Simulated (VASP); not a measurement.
# LaNi (Fm-3m) in VASP: further runs

The runs below take LaNi through single point, relaxation of cell and atoms, with PBE.

Program: VASP 6.6.1. These are calculated values, not measurements. Logs are shortened: lines on timing, memory, paths and dates and some standing lists are left out, and cuts for length are marked.

### Step 1. The cell of the first run

It takes space group Fm-3m (No. 225, cubic). The conventional cell has a = 5.818 Å, b = 5.818 Å, c = 5.818 Å, α = 90.00°, β = 90.00°, γ = 90.00°. Around La (site symmetry m-3m) lie 6 Ni at 2.91 Å. Around Ni (site symmetry m-3m) lie 6 La at 2.91 Å.

The cell was built by a generator and needn't be a form met in nature.

### Step 2. Single point, PBE, collinear spin, typed start (species swapped into the TbP type (Fm-3m, No. 225))

INCAR

```
PREC = Accurate
ENCUT = 520
EDIFF = 1E-6
ISMEAR = 0
SIGMA = 0.1
LREAL = F
LASPH = T
NELM = 150
ALGO = Normal
ISIF = 2
LWAVE = F
LCHARG = F
ISPIN = 2
MAGMOM = 0 2
LORBIT = 11
LMAXMIX = 6
GGA = PE
NBANDS = 22
```

KPOINTS

```
regular mesh
0
Gamma
  6 6 6
```

POSCAR

```
LaNi
1.0
    0.0000000000      2.9091932749      2.9091932749
    2.9091932749      0.0000000000      2.9091932749
    2.9091932749      2.9091932749      0.0000000000
La Ni
1 1
Direct
    0.5000000000      0.5000000000      0.5000000000
    0.0000000000      0.0000000000      0.0000000000
```

Potentials or basis: VASP PAW PBE potentials, release 64 (La, Ni).

Run with:

```bash
cat potpaw_PBE.64/La/POTCAR potpaw_PBE.64/Ni/POTCAR > POTCAR
mpirun -np 1 vasp_std > vasp.out
```

OUTCAR:

```text
PREC = Accurate
   ENCUT = 520
   EDIFF = 1E-6
   ISMEAR = 0
   LREAL = F
   LASPH = T
   NELM = 150
   ISIF = 2
   ISPIN = 2
   LORBIT = 11
   GGA = PE

 ion  position               nearest neighbor table
   1  0.500  0.500  0.500-   2 2.91   2 2.91   2 2.91   2 2.91   2 2.91   2 2.91
   2  0.000  0.000  0.000-   1 2.91   1 2.91   1 2.91   1 2.91   1 2.91   1 2.91

  LATTYP: Found a face centered cubic cell.
 ALAT       =     5.8183865498

  Lattice vectors:

 A1 = (   0.0000000000,   2.9091932749,   2.9091932749)
 A2 = (   2.9091932749,   0.0000000000,   2.9091932749)
 A3 = (   2.9091932749,   2.9091932749,   0.0000000000)

Analysis of symmetry for initial positions (statically):
=====================================================================
 Subroutine PRICEL returns:
 Original cell was already a primitive cell.

 Routine SETGRP: Setting up the symmetry group for a
 face centered cubic supercell.

 Subroutine GETGRP returns: Found 48 space group operations
 (whereof 48 operations were pure point group operations)
 out of a pool of 48 trial point group operations.

The static configuration has the point symmetry O_h .

Analysis of symmetry for dynamics (positions and initial velocities):
=====================================================================
 Subroutine PRICEL returns:
 Original cell was already a primitive cell.

 Routine SETGRP: Setting up the symmetry group for a
 face centered cubic supercell.

 Subroutine GETGRP returns: Found 48 space group operations
 (whereof 48 operations were pure point group operations)
 out of a pool of 48 trial point group operations.

The dynamic configuration has the point symmetry O_h .

Analysis of structural, dynamic, and magnetic symmetry:
=====================================================================
 Subroutine PRICEL returns:
 Original cell was already a primitive cell.

 Routine SETGRP: Setting up the symmetry group for a
 face centered cubic supercell.

 Subroutine GETGRP returns: Found 48 space group operations
 (whereof 48 operations were pure point group operations)
 out of a pool of 48 trial point group operations.

The overall configuration has the point symmetry O_h .

 Subroutine INISYM returns: Found 48 space group operations
 (whereof 48 operations are pure point group operations),
 and found     1 'primitive' translations

----------------------------------------------------------------------------------------

                                     Primitive cell

  volume of cell :      49.2434

  direct lattice vectors                    reciprocal lattice vectors
     0.000000000  2.909193275  2.909193275    -0.171868952  0.171868952  0.171868952
     2.909193275  0.000000000  2.909193275     0.171868952 -0.171868952  0.171868952
     2.909193275  2.909193275  0.000000000     0.171868952  0.171868952 -0.171868952

  length of vectors
     4.114220585  4.114220585  4.114220585     0.297685758  0.297685758  0.297685758

  position of ions in fractional coordinates (direct lattice)
     0.500000000  0.500000000  0.500000000
     0.000000000  0.000000000  0.000000000

  ion indices of the primitive-cell ions
   primitive index   ion index
                 1           1
                 2           2

----------------------------------------------------------------------------------------

 KPOINTS: regular mesh

Automatic generation of k-mesh.
 Grid dimensions read from file:
 generate k-points for:    6    6    6

 Generating k-lattice:

  Cartesian coordinates                     Fractional coordinates (reciprocal lattice)
    -0.028644825  0.028644825  0.028644825     0.166666667  0.000000000  0.000000000
     0.028644825 -0.028644825  0.028644825     0.000000000  0.166666667  0.000000000
     0.028644825  0.028644825 -0.028644825     0.000000000  0.000000000  0.166666667

  Length of vectors
     0.049614293  0.049614293  0.049614293

  Shift w.r.t. Gamma in fractional coordinates (k-lattice)
     0.000000000  0.000000000  0.000000000

 Subroutine IBZKPT returns following result:
 ===========================================

 Found     16 irreducible k-points:

 Following reciprocal coordinates:
            Coordinates               Weight
  0.000000  0.000000  0.000000      1.000000
  0.166667  0.000000  0.000000      8.000000
  0.333333  0.000000  0.000000      8.000000
  0.500000  0.000000  0.000000      4.000000
  0.166667  0.166667  0.000000      6.000000
  0.333333  0.166667  0.000000     24.000000
[... 8 lines left out ...]
 -0.333333  0.333333  0.166667     24.000000
 -0.333333  0.500000  0.166667     12.000000
   k-points           NKPTS =     16   k-points in BZ     NKDIM =     16   number of bands    NBANDS=     22
   number of dos      NEDOS =    301   number of ions     NIONS =      2
   total plane-waves  NPLWV =  32768
   dimension x,y,z NGX =    32 NGY =   32 NGZ =   32
   dimension x,y,z NGXF=    64 NGYF=   64 NGZF=   64
   ions per type =               1   1
   NGX,Y,Z   is equivalent  to a cutoff of  12.93, 12.93, 12.93 a.u.
   NGXF,Y,Z  is equivalent  to a cutoff of  25.86, 25.86, 25.86 a.u.
 SYSTEM =  unknown system
   PREC   = accura    normal or accurate (medium, high low for compatibility)
   ISTART =      0    job   : 0-new  1-cont  2-samecut
   ICHARG =      2    charge: 1-file 2-atom 10-const
   ISPIN  =      2    spin polarized calculation?
   LNONCOLLINEAR =      F non collinear calculations
   LSORBIT =      F    spin-orbit coupling
   LASPH  =      T    aspherical Exc in radial PAW
   ENCUT  =  520.0 eV  38.22 Ry    6.18 a.u.   7.65  7.65  7.65*2*pi/ulx,y,z
   NELM   =    150;   NELMIN=  2; NELMDL= -5     # of ELM steps
   EDIFF  = 0.1E-05   stopping-criterion for ELM
   LREAL  =      F    real-space projection
   EDIFFG = 0.1E-04   stopping-criterion for IOM
   NSW    =      0    number of steps for IOM
   IBRION =     -1    ionic relax: 0-MD 1-quasi-New 2-CG
   NFREE  =      0    steps in history (QN), initial steepest desc. (CG)
   ISIF   =      2    stress and relaxation
   ISYM   =      2    0-nonsym 1-usesym 2-fastsym
   POTIM  = 0.5000    time-step for ionic-motion
   TEBEG  =    0.0;   TEEND  =   0.0 temperature during run
   PSTRESS=    0.0 pullay stress
   NELECT =      21.0000    total number of electrons
   NUPDOWN=      -1.0000    fix difference up-down
   EMIN   =  10.00;   EMAX   =-10.00  energy-range for DOS
   EFERMI =   0.00;   METHOD = LEGACY
   ISMEAR =     0;   SIGMA  =   0.10  broadening in eV -4-tet -1-fermi 0-gaus
   EFERMI_NEDOS =   21; number of points for ismear=-14 and -15
   IALGO  =     38    algorithm
   IMIX   =      4    mixing-type and parameters
     AMIX     =   0.40;   BMIX     =  1.00
     AMIX_MAG =   1.60;   BMIX_MAG =  1.00
  volume/ion in A,a.u.               =      24.62       166.16
  Fermi-wavevector in a.u.,A,eV,Ry     =   1.232250  2.328614 20.659618  1.518439
  Thomas-Fermi vector in A             =   2.367027
   LORBIT       =     11    0 simple, 1 ext, 2 COOP (PROOUT), +10 PAW based schemes
   GGA     = PE    functional components
   LHFCALC =     F    Hartree Fock is set to
   AEXX    =    0.0000 exact exchange contribution
   IVDW    =     0    specifies the selected vdW correction
   LEPSILON=     F    determine dielectric tensor
   LRPA    =     F    only Hartree local field effects (RPA)
 spin polarized calculation
 Gauss-broadening in eV      SIGMA  =   0.10
  energy-cutoff  :      520.00
  volume of cell :       49.24
 maximum number of plane-waves:      1363
 NGX is ok and might be reduce to    32
   NGX = 15   NGY = 15   NGZ = 15

 number of electron      20.9999992 magnetization       0.0007459

 number of electron      20.9999992 magnetization      -0.0001733

 Free energy of the ion-electron system (eV)
  ---------------------------------------------------
  ext. energy  EPLUGINS =         0.00000000
  ---------------------------------------------------
  free energy    TOTEN  =       -10.80242452 eV

  energy without entropy =      -10.79377787  energy(sigma->0) =      -10.79810119

 E-fermi :   7.7293     XC(G=0): -10.2625

 val. band max:        7.5914057492   @ k =  -0.3333   0.3333   0.1667
 cond. band min:       7.7776801226   @ k =   0.3333   0.1667   0.0000
 fundamental gap:      0.1862743734
 Fermi energy:         7.7293041939

 spin component 1

 k-point     1 :       0.0000    0.0000    0.0000
  band No.  band energies     occupation
      1     -24.6114      1.00000
      2      -8.1039      1.00000
      3      -8.1039      1.00000
      4      -8.1039      1.00000
      5       3.1044      1.00000
      6       5.5096      1.00000
[... 14 lines left out ...]
     21      12.1957      0.00000
     22      12.1957      0.00000

 k-point     2 :       0.1667    0.0000    0.0000
  band No.  band energies     occupation
      1     -24.5933      1.00000
      2      -8.3021      1.00000
      3      -8.1335      1.00000
      4      -8.1335      1.00000
      5       3.6942      1.00000
      6       5.6295      1.00000
[... 14 lines left out ...]
     21      11.6820      0.00000
     22      11.6820      0.00000

 k-point     3 :       0.3333    0.0000    0.0000
  band No.  band energies     occupation
      1     -24.5568      1.00000
      2      -8.6694      1.00000
      3      -8.1915      1.00000
      4      -8.1915      1.00000
      5       4.9879      1.00000
      6       5.8090      1.00000
[... 14 lines left out ...]
     21      11.8766      0.00000
     22      11.8766      0.00000
[... 276 lines left out ...]
 k-point    15 :      -0.3333    0.3333    0.1667
  band No.  band energies     occupation
      1     -24.5227      1.00000
      2      -8.6611      1.00000
      3      -8.4748      1.00000
      4      -8.3183      1.00000
      5       5.5229      1.00000
      6       5.7283      1.00000
[... 14 lines left out ...]
     21      12.3130      0.00000
     22      13.4101      0.00000

 k-point    16 :      -0.3333    0.5000    0.1667
  band No.  band energies     occupation
      1     -24.5177      1.00000
      2      -8.6520      1.00000
      3      -8.4563      1.00000
      4      -8.3854      1.00000
      5       5.0787      1.00000
      6       5.2811      1.00000
[... 14 lines left out ...]
     21      13.0598      0.00000
     22      13.6730      0.00000
 Fermi energy:         7.7293041939

 spin component 2

 k-point     1 :       0.0000    0.0000    0.0000
  band No.  band energies     occupation
      1     -24.6113      1.00000
      2      -8.1040      1.00000
      3      -8.1040      1.00000
      4      -8.1040      1.00000
      5       3.1044      1.00000
      6       5.5095      1.00000
[... 14 lines left out ...]
     21      12.1957      0.00000
     22      12.1957      0.00000

 k-point     2 :       0.1667    0.0000    0.0000
  band No.  band energies     occupation
      1     -24.5932      1.00000
      2      -8.3022      1.00000
      3      -8.1335      1.00000
      4      -8.1335      1.00000
      5       3.6943      1.00000
      6       5.6294      1.00000
[... 14 lines left out ...]
     21      11.6821      0.00000
     22      11.6821      0.00000

 k-point     3 :       0.3333    0.0000    0.0000
  band No.  band energies     occupation
      1     -24.5567      1.00000
      2      -8.6694      1.00000
      3      -8.1916      1.00000
      4      -8.1916      1.00000
      5       4.9880      1.00000
      6       5.8090      1.00000
[... 14 lines left out ...]
     21      11.8766      0.00000
     22      11.8766      0.00000
[... 276 lines left out ...]
 k-point    15 :      -0.3333    0.3333    0.1667
  band No.  band energies     occupation
      1     -24.5226      1.00000
      2      -8.6612      1.00000
      3      -8.4749      1.00000
      4      -8.3183      1.00000
      5       5.5228      1.00000
      6       5.7282      1.00000
[... 14 lines left out ...]
     21      12.3130      0.00000
     22      13.4101      0.00000

 k-point    16 :      -0.3333    0.5000    0.1667
  band No.  band energies     occupation
      1     -24.5176      1.00000
      2      -8.6521      1.00000
      3      -8.4564      1.00000
      4      -8.3854      1.00000
      5       5.0787      1.00000
      6       5.2811      1.00000
[... 14 lines left out ...]
     21      13.0598      0.00000
     22      13.6695      0.00000

------------------------ aborting loop because EDIFF is reached ----------------------------------------

  FORCE on cell =-STRESS in cart. coord.  units (eV):
  Direction    XX          YY          ZZ          XY          YZ          ZX
  --------------------------------------------------------------------------------------
  -------------------------------------------------------------------------------------
  Total        0.0157724      0.0157724      0.0157724     -0.0000000     -0.0000000      0.0000000
  in kB        0.5131679      0.5131679      0.5131679     -0.0000000     -0.0000000      0.0000000
  external PRESSURE =       0.5131679 kB  Pullay stress =       0.0000000 kB

 VOLUME and BASIS-vectors are now :
 -----------------------------------------------------------------------------
  energy-cutoff  :      520.00
  volume of cell :       49.24
      direct lattice vectors                 reciprocal lattice vectors
     0.000000000  2.909193275  2.909193275    -0.171868952  0.171868952  0.171868952
     2.909193275  0.000000000  2.909193275     0.171868952 -0.171868952  0.171868952
     2.909193275  2.909193275  0.000000000     0.171868952  0.171868952 -0.171868952

 POSITION                                       TOTAL-FORCE (eV/Angst)
 -----------------------------------------------------------------------------------
      2.90919      2.90919      2.90919        -0.000000      0.000000      0.000000
      0.00000      0.00000      0.00000         0.000000      0.000000     -0.000000
 -----------------------------------------------------------------------------------
    total drift:                                0.000000     -0.000000     -0.000000

  FREE ENERGIE OF THE ION-ELECTRON SYSTEM (eV)
  ---------------------------------------------------
  free  energy   TOTEN  =       -10.8024245204 eV

  energy  without entropy=      -10.7937778660  energy(sigma->0) =      -10.79810119

 total charge

# of ion       s       p       d       f       tot
--------------------------------------------------
    1        2.060   5.586   0.793   0.160   8.599
    2        0.634   0.172   8.432   0.000   9.238
--------------------------------------------------
tot          2.695   5.757   9.225   0.160  17.837

 magnetization (x)

# of ion       s       p       d       f       tot
--------------------------------------------------
    1        0.000  -0.000   0.000   0.000   0.000
    2       -0.000  -0.000  -0.000   0.000  -0.000
--------------------------------------------------
tot         -0.000  -0.000  -0.000   0.000  -0.000
```

It took 23 s on 1 thread of Intel Xeon 6975P-C (Granite Rapids), shared host; peak memory 0.22 GiB.

What came out:

```yaml
Free_energy: -10.8024 eV
Pressure: 0.1 GPa
Band_gap_on_the_k_mesh: none (metal or under the smearing width)
Net_moment: 0.00 μB per cell
Valence_electrons_inside_the_program's_atomic_spheres: La 8.60; Ni 9.24
```

Levels at points of the mesh, in eV from the Fermi level:
Spin up:
| k point | band 7 | band 8 | band 9 | band 10 | band 11 | band 12 | band 13 | band 14 |
| --- | --- | --- | --- | --- | --- | --- | --- | --- |
| (0.00, 0.00, 0.00) | -2.22 | -2.12 | -2.12 | -2.12 | 2.04 | 2.09 | 2.09 | 2.09 |
| (0.50, 0.00, 0.00) | -1.55 | -1.55 | -1.40 | -1.40 | -0.42 | 0.43 | 0.43 | 2.36 |
| (0.50, 0.50, 0.00) | -1.93 | -1.64 | -1.35 | -1.35 | 1.33 | 1.51 | 2.13 | 2.13 |
Spin down:
| k point | band 8 | band 9 | band 10 | band 11 | band 12 | band 13 |
| --- | --- | --- | --- | --- | --- | --- |
| (0.00, 0.00, 0.00) | -2.12 | -2.12 | -2.12 | 2.04 | 2.09 | 2.09 |
| (0.50, 0.00, 0.00) | -1.55 | -1.40 | -1.40 | -0.42 | 0.43 | 0.43 |
| (0.50, 0.50, 0.00) | -1.64 | -1.35 | -1.35 | 1.33 | 1.51 | 2.13 |

Caveat: the starting moments collapsed, and a magnetic state may lie lower. The run has no spin-orbit coupling, so splittings on La are missing.

(Part 1 of 2 ends here.)
